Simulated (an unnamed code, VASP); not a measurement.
**Hf33O64 (start site: Hf_i (6-fold void)) in two plane-wave programs**

One calculation is typed for both programs; each brings its own data sets. How far apart do they land? Of the first pair: The structure shown is the start of the unnamed-code relaxation below; VASP solves that cell, so the two are compared at the walk's first step.

Method: plane waves, with VASP 6.6.1 beside it; r2SCAN, in the unnamed code.

## (1) Starting point

The cell holds 97 atoms: 33 Hf and 64 O. Cell: a = 10.229 Å, b = 10.363 Å, c = 10.593 Å, α = 90.0°, β = 99.5°, γ = 90.0°. It derives from HfO2 (HfO2 (P2_1/c)). Nearest the centre at fractional (0.461, 0.238, 0.001): Hf33 at 0.05 Å, O39 at 1.97 Å, Hf3 at 2.01 Å, O70 at 2.03 Å, O81 at 2.04 Å, O48 at 2.10 Å, O36 at 2.22 Å, Hf21 at 2.59 Å. The cell carries charge +4.

## (2) the unnamed code: relaxation, r2SCAN

The unnamed code runs on its PAW soft_1 files.

The two programs are compared at the cell with which this relaxation starts, whose forces are those of its first step.

input.yaml reads:

```yaml
crystal:
  lattice:
    - [5.11472524, 0.0, 0.00439096]
    - [0.0, 5.18131434, 0.0]
    - [-0.8752188, 0.0, 5.22383757]
  atoms:
    - { symbol: Hf, position: [0.276177, 0.458173, 0.708261] }
    - { symbol: Hf, position: [0.723823, 0.958173, 0.791739] }
    - { symbol: Hf, position: [0.723823, 0.541827, 0.291739] }
    - { symbol: Hf, position: [0.276177, 0.041827, 0.208261] }
    - { symbol: O, position: [0.447997, 0.742372, 0.978422] }
    - { symbol: O, position: [0.552003, 0.242372, 0.521578] }
    - { symbol: O, position: [0.552003, 0.257628, 0.021578] }
    - { symbol: O, position: [0.447997, 0.757628, 0.478422] }
    - { symbol: O, position: [0.069943, 0.333475, 0.344263] }
    - { symbol: O, position: [0.930057, 0.833475, 0.155737] }
    - { symbol: O, position: [0.930057, 0.666525, 0.655737] }
    - { symbol: O, position: [0.069943, 0.166525, 0.844263] }
  supercell: [2, 2, 2]
  defects:
    - { interstitial: { symbol: Hf, position: [0.460359, 0.238119, 0.001468] } }
total_charge: 4
basis:
  ecutwfc: 500
  xc_grid: 2
hamiltonian:
  xc: r2scan
  pseudopotentials: { kind: paw, paw: { folder: soft_1 } }
kpoints:
  mp_grid: { grid: [1, 1, 1] }
scf:
  occupations: { method: fixed }
  max_iter: 100
output:
  forces: true
  charged_corrections:
    epsilon: [[5.04, 0.0, 0.14], [0.0, 5.06, 0.0], [0.14, 0.0, 4.74]]
    static_epsilon: [[21.35, 0.0, 1.58], [0.0, 19.46, 0.0], [1.58, 0.0, 15.71]]
    defect_position: [0.460552, 0.238445, 0.001175]
relax:
  f_tol: 0.02
  max_steps: 60
  random_displacement: { amplitude: 0.05, seed: 6164 }
checkpoint:
  write: "../qp4.relax.run"
  compress: false
  write_wavefunctions: true
  write_every: 100000
```

The run is started by

```
dft run input.yaml --threads 32 --pin off --max-ram 131891MiB --backend cuda --events-out ev --progress --plain --runs-dir out
```

Numbers of over 12 decimals in the logs are rounded to 6 here.

Output:

```text
Engine: dft, aarch64-unknown-linux-gnu
Pseudopotentials: kind: paw
Pseudopotential: Hf, paw, valence charge 26, recommended cutoff 500 eV (meta_gga), soft_1/Hf.paw
Pseudopotential: O, paw, valence charge 6, recommended cutoff 500 eV (meta_gga), soft_1/O.paw
Functional definition: r2SCAN
  parameter k0 = 0.174
  parameter k1 = 0.065
  parameter a1 = 4.9479
  exchange = r2scan_x(k0 = k0, k1 = k1, a1 = a1)
  correlation = r2scan_c
[...]
Crystal: 97 atoms, lattice volume = 1107.655 Å³
Basis set: ecut = 500 eV, 28081 PW (Γ), exchange–correlation on 150×160×160 points (8 copies of the dense FFT grid, shifted against one another)
Bands: 743, of which v1, the nominal top of the filled ones, is band 619 counted from 1 (618 counted from 0)
Symmetry: 1 space group operations
k-points: 1
Non-local potential: Hf, projectors of the file, l = 0: 3, l = 1: 2, l = 2: 2, l = 3: 3
Non-local potential: O, projectors of the file, l = 0: 2, l = 1: 2, l = 2: 1
PAW form: soft (Blöchl's): semilocal exchange-correlation on the pseudo side does not see the compensation charge
PAW frozen core: Hf, regenerated for the run's functional (the file was generated under x = pbe(κ = 0.804, μ = 0.219515), c = pbe(β = 0.066725))
PAW frozen core: O, regenerated for the run's functional (the file was generated under x = pbe(κ = 0.804, μ = 0.219515), c = pbe(β = 0.066725))
PAW one-centre angular grid: Hf, 974 points (default); XC on 224 Gauss nodes
PAW one-centre angular grid: O, 302 points (default); XC on 160 Gauss nodes
Initial density: superposition of atomic densities (chi_scale 0.1, normalization cell, long waves kept (reshape's long-wave potential 0.59 eV rms))
Initial wavefunctions: pseudopotential atomic-orbital guess
[...]
Functional: x = r2scan, c = r2scan; τ floored in thin density (d = 2e-4 eV/Å³)
SCF iter   1: F=—  HF=-555891.761106 eV  |Δ(HF+E_count)|=         —  Δρ=1.29e-1  dr2=4.06e2  dr2_τ=1.32e1  Hψ=2605
preconditioner: auto → Resta (q_TF=auto, 2.779 Å⁻¹)  ε∞=4.6  [insulator: Δε(μ)=0.044 eV  Ē_g=20.183 eV  n_scr=414 (ndim 8)  ℏωp=38.1 eV  f_vac=0.009  ε∞_Penn≈4.6]
SCF iter   2: F=—  HF=-555869.714474 eV  |Δ(HF+E_count)|=    2.20e1  Δρ=7.09e-2  dr2=8.91e1  dr2_τ=1.54e1  Hψ=1660
[...]
SCF iter  26: F=-555848.896044 eV  HF=-555848.896044 eV  |Δ(HF+E_count)|=   2.73e-7  Δρ=1.45e-6  dr2=3.50e-8  dr2_τ=3.28e-8  Hψ=2187
SCF 1 converged in 26 iterations: F = -555848.896044 eV  dr2 = 3.50e-8
  greatest PAW one-centre occupation: 0.999 electrons in one spin orbital (limit 2), on the Hf atom at site 12 (counted from 0), in its partial waves of l = 3
relax step   1: F+E_penalty+E_count = -555848.89604400 eV  Δ(F+E_penalty+E_count) = +0.000e0 eV  max|allowed force component| = 1.916e1 eV/Å  Δτ_max = 0.0000 Å  (26 SCF iters, dr2 threshold 1.00e-5 eV, accepted)
[... from here on, the SCF cycles and remarks between the steps are left out ...]
relax step   2: F+E_penalty+E_count = -555857.29951311 eV  Δ(F+E_penalty+E_count) = -8.403e0 eV  max|allowed force component| = 8.136e0 eV/Å  Δτ_max = 0.1949 Å  (7 SCF iters, dr2 threshold 1.00e-4 eV, accepted)
relax step   3: F+E_penalty+E_count = -555862.25982623 eV  Δ(F+E_penalty+E_count) = -4.960e0 eV  max|allowed force component| = 2.166e0 eV/Å  Δτ_max = 0.1948 Å  (8 SCF iters, dr2 threshold 1.00e-4 eV, accepted)
relax step   4: F+E_penalty+E_count = -555863.53037163 eV  Δ(F+E_penalty+E_count) = -1.271e0 eV  max|allowed force component| = 5.538e-1 eV/Å  Δτ_max = 0.2000 Å  (7 SCF iters, dr2 threshold 1.00e-4 eV, accepted)
relax step   5: F+E_penalty+E_count = -555863.69556820 eV  Δ(F+E_penalty+E_count) = -1.652e-1 eV  max|allowed force component| = 2.091e-1 eV/Å  Δτ_max = 0.2000 Å  (7 SCF iters, dr2 threshold 2.01e-5 eV, accepted)
relax step   6: F+E_penalty+E_count = -555863.71693927 eV  Δ(F+E_penalty+E_count) = -2.137e-2 eV  max|allowed force component| = 1.478e-1 eV/Å  Δτ_max = 0.1127 Å  (8 SCF iters, dr2 threshold 2.86e-6 eV, accepted)
relax step   7: F+E_penalty+E_count = -555863.72612964 eV  Δ(F+E_penalty+E_count) = -9.190e-3 eV  max|allowed force component| = 4.717e-2 eV/Å  Δτ_max = 0.0640 Å  (7 SCF iters, dr2 threshold 3.11e-6 eV, accepted)
relax step   8: F+E_penalty+E_count = -555863.72796087 eV  Δ(F+E_penalty+E_count) = -1.831e-3 eV  max|allowed force component| = 1.357e-2 eV/Å  Δτ_max = 0.0249 Å  (8 SCF iters, accepted)
[...]
NSCF: frozen V_eff on 1 k-points
the band table was solved once a step of the walk had ended and its energy, with any forces and stress, was formed, with the checks that follow a solve (3101 applications of the Hamiltonian). They found nothing against the state; the energy, forces and stress were not computed again (output.eigenvalues in the input reference)
[...]
iter 1 solved again at ethr=1.26e-12 eV; its pass at ethr=3.10e-3 eV (dr2=1.56e-8 eV) is discarded
SCF iter   1: F=—  HF=-555863.727961 eV  |Δ(HF+E_count)|=         —  Δρ=1.46e-6  dr2=1.54e-8  dr2_τ=1.67e-9  Hψ=2682
[...]
SCF iter   2: F=-555863.727961 eV  HF=-555863.727961 eV  |Δ(HF+E_count)|=   6.29e-9  Δρ=8.97e-7  dr2=6.39e-9  dr2_τ=4.29e-10  Hψ=1948
SCF 9 converged in 2 iterations: F = -555863.727961 eV  dr2 = 6.39e-9
[...]
NSCF: frozen V_eff on 1 k-points
the band table was solved once a step of the walk had ended and its energy, with any forces and stress, was formed, with the checks that follow a solve (2254 applications of the Hamiltonian). They found nothing against the state; the energy, forces and stress were not computed again (output.eigenvalues in the input reference)
SCF converged after 2 iterations
Free energy (F): -555863.727961 eV
Harris-Foulkes:  -555863.727961 eV  (|F-HF|=1.98e-9)
Internal energy: -555863.727961 eV  (E = F + TS)
E sigma→0 (E₀):  -555863.727961 eV
Fermi energy:    12.936562 eV
--- Per-component energies (eV) ---
  E_band       = -1900.461202
  E_kinetic    = 24225.867091
  E_local      = -242118.161034  (includes V_loc(G=0)·N_el)
  E_nonlocal   = 5323.247486
  E_hartree    = 115350.030824
  E_xc         = -12852.469285
  E_vxc        = -15781.578646  (∫ρ·V_xc dr)
  E_paw        = -265416.856373  (= ΣΔE_a)
  E_vpaw       = -5120.956747  (= ΣTr[D̂ρ^β])
  E_aug_tail   = 0.020186  (compensation charges beyond the density's cutoff)
  E_vtau       = 871.038109  (kinetic-family band-sum trace: ∫τ·v_τ [+ j·A + Jᵃ·Aᵃ] dr)
  E_ewald      = -180383.973910
  E_core_change = 8.567054  (= ΣΔE_core)
  E_smearing   = -0.000000  (= −TS)
  E_closure    = 0.000000  (closes the sum)
  E_deformation_potential = 90.819476  (in the stress; not in F)
  Σ components = -555863.727961   (vs F -555863.727961, Δ=0.00e0)
--- Forces (eV/Å), atoms counted from 1 ---
  atom   1  Hf     0.00413866    -0.00019128    -0.00476785
  atom   2  Hf    -0.00497129     0.00305550     0.00253909
  atom   3  Hf    -0.00094588     0.00060607    -0.00874697
  atom   4  Hf     0.00893852    -0.00117049    -0.00585988
  atom   5  O     -0.00041269     0.00029970    -0.00699733
  atom   6  O      0.00045453    -0.00173977     0.00308229
  [... 91 more lines of this table ...]
  max |Σ_I F_I| component: 1.49e-3 eV/Å
--- Charged-cell corrections in eV (Makov–Payne, q = +4.000 e, ε = [[21.350, 0.000, 1.580], [0.000, 19.460, 0.000], [1.580, 0.000, 15.710]]) ---
  F (periodic)     = -555863.727961  (uncorrected; the corrections below are reported, never added to it)
  E_corr1          = +1.683024  (monopole, q²α_M/2ε̄L, of the cell on which ε is isotropic)
  F Makov-Payne    = -555862.044937  (F + E_corr1; no measured alignment; for a localised charge, not one spread in a band: unchecked)
  no potential alignment in this run, which stands beside a crystal: run the host's input off dft write-host-input, and read the two finished runs by dft place-levels (neither reads a slab, a wire or a sheet, whose cell leaves a vacuum)
--- Band table (eV) ---
  k-point 0: bands = ["-49.2839", "-49.1682", "-49.1299", "-49.0761", "-49.0599", "-49.0048", "-48.9993", "-48.9412", "-48.9280", "-48.9012", "-48.8917", "-48.8840", "-48.8732", "-48.8687", "-48.8630"
--- Relaxed structure (8 steps of the walk, 8 accepted, 0 SCFs on fresh bases) ---
  F+E_penalty+E_count = -555863.72796087 eV   max|allowed force component| = 1.357e-2 eV/Å
  atoms:
    - { symbol: Hf, position: [0.126376, 0.229115, 0.367717] }
    - { symbol: Hf, position: [0.358914, 0.487549, 0.405256] }
    - { symbol: Hf, position: [0.340245, 0.272990, 0.188103] }
    - { symbol: Hf, position: [0.132688, 0.017827, 0.109474] }
    - { symbol: O, position: [0.224230, 0.369229, 0.495551] }
    - { symbol: O, position: [0.270389, 0.125198, 0.278388] }
  [... 91 more lines of this table ...]
```

The job ended after 8.6 s (1 × NVIDIA GB200 with 32 threads of Arm Neoverse V2, shared host; peak memory 2 GiB).

In the SCF lines HF is the Harris–Foulkes energy and dr2 the Hartree energy of the density residual, in eV; the loop may stop once dr2 is under the threshold and the program's other checks hold. Hψ counts applications of the Hamiltonian.

## (3) VASP: single point, r2SCAN, start cell, pair 1

The same cell, functional and mesh now go to VASP, with its own data sets.

Lines of VASP's logs that name or quote its potential files are left out.

INCAR reads:

```
SYSTEM = Hf33O64
PREC = Accurate
ENCUT = 580
EDIFF = 1E-06
NELM = 120
ISMEAR = 0
SIGMA = 0.01
LREAL = Auto
ALGO = Normal
METAGGA = R2SCAN
LASPH = .TRUE.
NELECT = 710
NBANDS = 422
LORBIT = 11
LWAVE = .FALSE.
LCHARG = .FALSE.
ISIF = 2
GGA_COMPAT = .FALSE.
EFERMI = MIDGAP
LMIXTAU = .TRUE.
```

POSCAR reads:

```
Hf33O64
1.0
   10.2294504898      0.0000000000      0.0087819208
    0.0000000000     10.3626286749      0.0000000000
   -1.7504376039      0.0000000000     10.4476751421
Hf O
33 64
Direct
    0.1334594019      0.2275484410      0.3543207383
    0.3573112877      0.4772920226      0.3953857738
    0.3594989939      0.2667276892      0.1459504519
    0.1394780280      0.0239321516      0.1078493636
    0.1390409879      0.2253289270      0.8571073307
    0.3586842739      0.4784500300      0.8918587089
    0.3622229765      0.2709737160      0.6411779554
[... 4 atom lines left out ...]
    0.1397369621      0.5251563257      0.1059348445
[... 1 atom line left out ...]
    0.3592584679      0.9751386754      0.8963568347
[... 2 atom lines left out ...]
    0.6363589007      0.2288029490      0.3493994115
[... 1 atom line left out ...]
    0.8655615884      0.2686577014      0.1440893487
    0.6371464822      0.0245111552      0.1009224173
    0.6414886373      0.2316979673      0.8569721374
    0.8577303823      0.4764235171      0.8952678326
[... 5 atom lines left out ...]
    0.6334015559      0.5193662891      0.1030312967
[... 4 atom lines left out ...]
    0.4653079167      0.2383565095      0.0027674772
[... 1 atom line left out ...]
    0.2768452968      0.1258367969      0.2599208656
    0.2789383447      0.1261262987      0.0139313659
    0.2268837649      0.3801159072      0.2433084385
    0.0395630486      0.1670425579      0.1746467550
    0.4661392869      0.4124436120      0.0761802402
    0.4688059735      0.3331201096      0.3254200515
[... 1 atom line left out ...]
    0.2217064511      0.3698868424      0.9928575353
    0.2730384233      0.1194677566      0.7569724451
[... 1 atom line left out ...]
    0.2253572164      0.3833969280      0.7399752410
[... 1 atom line left out ...]
    0.4687389433      0.4136016193      0.5781079034
    0.4637182351      0.3375591377      0.8292684779
    0.0358134711      0.0837625305      0.9176860267
[... 2 atom lines left out ...]
    0.2754947979      0.6259029638      0.0069470600
[... 2 atom lines left out ...]
    0.4685178689      0.9140537886      0.0763696710
[... 2 atom lines left out ...]
    0.2193068662      0.8719795221      0.9874037931
    0.2716224364      0.6197269247      0.7584093615
[... 1 atom line left out ...]
    0.2242825586      0.8741990362      0.7405504347
[... 2 atom lines left out ...]
    0.4694518000      0.8309667624      0.8284979379
[... 2 atom lines left out ...]
    0.7712611379      0.1201432609      0.2591224180
    0.7759461720      0.1307583281      0.0151407562
    0.7231219124      0.3741328693      0.2400198672
    0.5390942730      0.1643405407      0.1740354377
[... 2 atom lines left out ...]
    0.5341001481      0.0800955072      0.4184959348
    0.7241551286      0.3720098559      0.9938709221
    0.7752261104      0.1247752902      0.7576031910
[... 1 atom line left out ...]
    0.7267434995      0.3818529182      0.7370652027
    0.5305292073      0.1655950487      0.6695595756
[... 2 atom lines left out ...]
    0.5398137716      0.0824115219      0.9231967176
[... 4 atom lines left out ...]
    0.5390594643      0.6690387369      0.1715468751
[... 3 atom lines left out ...]
    0.7232180886      0.8711110166      0.9843959174
[... 6 atom lines left out ...]
    0.5329226399      0.5874957205      0.9229153648
```

KPOINTS reads:

```
Automatic mesh
0
Gamma
1 1 1
0 0 0
```

PAW data sets: Hf_pv and O (PBE family, release 64).

The run is started by

```
export OMP_NUM_THREADS=4
mpirun -np 1 vasp_gam
```

Output:

```text
[banner, memory and clock lines left out]
running    1 mpi-ranks, on    1 nodes
[...]
Offloading initialized ...    1 GPUs detected
[...]
|                                                                             |
|               ----> ADVICE to this user running VASP <----                  |
|                                                                             |
|     You enforced a specific xc type in the INCAR file but a different       |
|     [... a line on the potential file left out ...]
|     I HOPE YOU KNOW WHAT YOU ARE DOING!                                     |
|                                                                             |

 LDA part: xc-table for (None), standard interpolation
 POSCAR, INCAR and KPOINTS ok, starting setup
[...]
entering main loop
       N       E                     dE             d eps       ncg     rms          rms(c)
DAV:   1     0.718714497038E+04    0.71871E+04   -0.49550E+05   844   0.201E+03
DAV:   2    -0.167803199174E+04   -0.88652E+04   -0.84938E+04  1138   0.555E+02
DAV:   3    -0.260425774566E+04   -0.92623E+03   -0.91759E+03   952   0.157E+02
DAV:   4    -0.262967764236E+04   -0.25420E+02   -0.25332E+02   976   0.272E+01
DAV:   5    -0.263021030262E+04   -0.53266E+00   -0.53162E+00   968   0.386E+00BRMIX: very serious problems
 the old and the new charge density differ
 old charge density:   714.00000 new  710.00000
    0.337E+02
DAV:   6    -0.224351082795E+04    0.38670E+03   -0.56486E+02   960   0.392E+01    0.245E+02
DAV:   7    -0.225692374225E+04   -0.13413E+02   -0.13901E+02  1072   0.187E+01    0.914E+01
DAV:   8    -0.225941223754E+04   -0.24885E+01   -0.11234E+02  1008   0.166E+01    0.412E+01
DAV:   9    -0.225308611386E+04    0.63261E+01   -0.19062E+01  1072   0.988E+00    0.128E+01
[...]
DAV:  51    -0.225257610294E+04   -0.45045E-05   -0.24764E-06   536   0.260E-03    0.111E-01
DAV:  52    -0.225257610003E+04    0.29113E-05   -0.26734E-06   520   0.251E-03    0.821E-02
DAV:  53    -0.225257609954E+04    0.48434E-06   -0.39723E-06   520   0.264E-03
   1 F= -.22525761E+04 E0= -.22525748E+04  d E =-.262882E-02
```

From OUTCAR (step 3):

```text
  FREE ENERGIE OF THE ION-ELECTRON SYSTEM (eV)
  ---------------------------------------------------
  free  energy   TOTEN  =     -2252.5760995420 eV

  energy  without entropy=    -2252.5734707236  energy(sigma->0) =    -2252.57478513
```

The run ends at a pressure of -3.61 GPa, with forces up to 26 eV/Å.

## (4) Comparison

Known differences besides the potentials themselves: VASP keeps PBE cores, the unnamed code makes them for the functional; fixed occupations in the unnamed code, narrow Gaussian smearing in VASP; the cutoff is 500 eV in the unnamed code and 580 eV in VASP (PREC = Accurate, projectors in real space). Total energies have different zeros and are not compared.

Forces on 7 of the 97 atoms, those with the largest forces and the largest differences (eV/Å; atoms numbered as in POSCAR):

| atom | unnamed code x, y, z | VASP x, y, z |
| --- | --- | --- |
| Hf3 | -17.351, 4.981, 19.163 | -16.880, 4.844, 18.804 |
| Hf6 | -2.998, 6.860, -2.052 | -2.904, 6.827, -2.019 |
| Hf14 | -1.039, -4.792, -2.657 | -0.946, -4.813, -2.580 |
| Hf20 | 4.908, -7.054, 2.801 | 4.829, -6.986, 2.696 |
| Hf21 | 7.627, 0.251, -6.406 | 7.397, 0.241, -6.341 |
| Hf28 | 3.305, 3.999, 1.698 | 3.196, 3.986, 1.609 |
| Hf33 | 7.311, -2.583, -12.678 | 7.163, -2.386, -12.286 |

The forces differ by 64 meV/Å r.m.s., which is 2.9 % of the r.m.s. force of 2.218 eV/Å (both taken over all components). VASP's last cycles still show a density residual of 8e-03, so its state may not be settled. The cell carries a charge of +4 e against a uniform background, so its pressure also hangs on how the neutralising background is counted, and in a defect's cell a gap may be the spacing between its levels.

## (5) the unnamed code: relaxation, r2SCAN

This run makes the geometry at which the two programs are then compared.

The structure compared here is the end of the unnamed-code relaxation.

This is the run of step 2 again, met here at its other cell.

(Continued in part 2 of 2.)

[Lines on the potential files, build, host, timing and source positions are cut from VASP's logs without a mark.]

[Logs are printed without paths, hosts, clocks, repeated set-up lines and the standing remarks that a program may print on its own settings, such as how far it seeks lower states.]

[Hosts, paths, dates, database ids (printed as entryN), source tags and the programs' standing remarks are cut or masked in the printed files.]

[VASP runs that did not converge can be left out without a line of their own.]
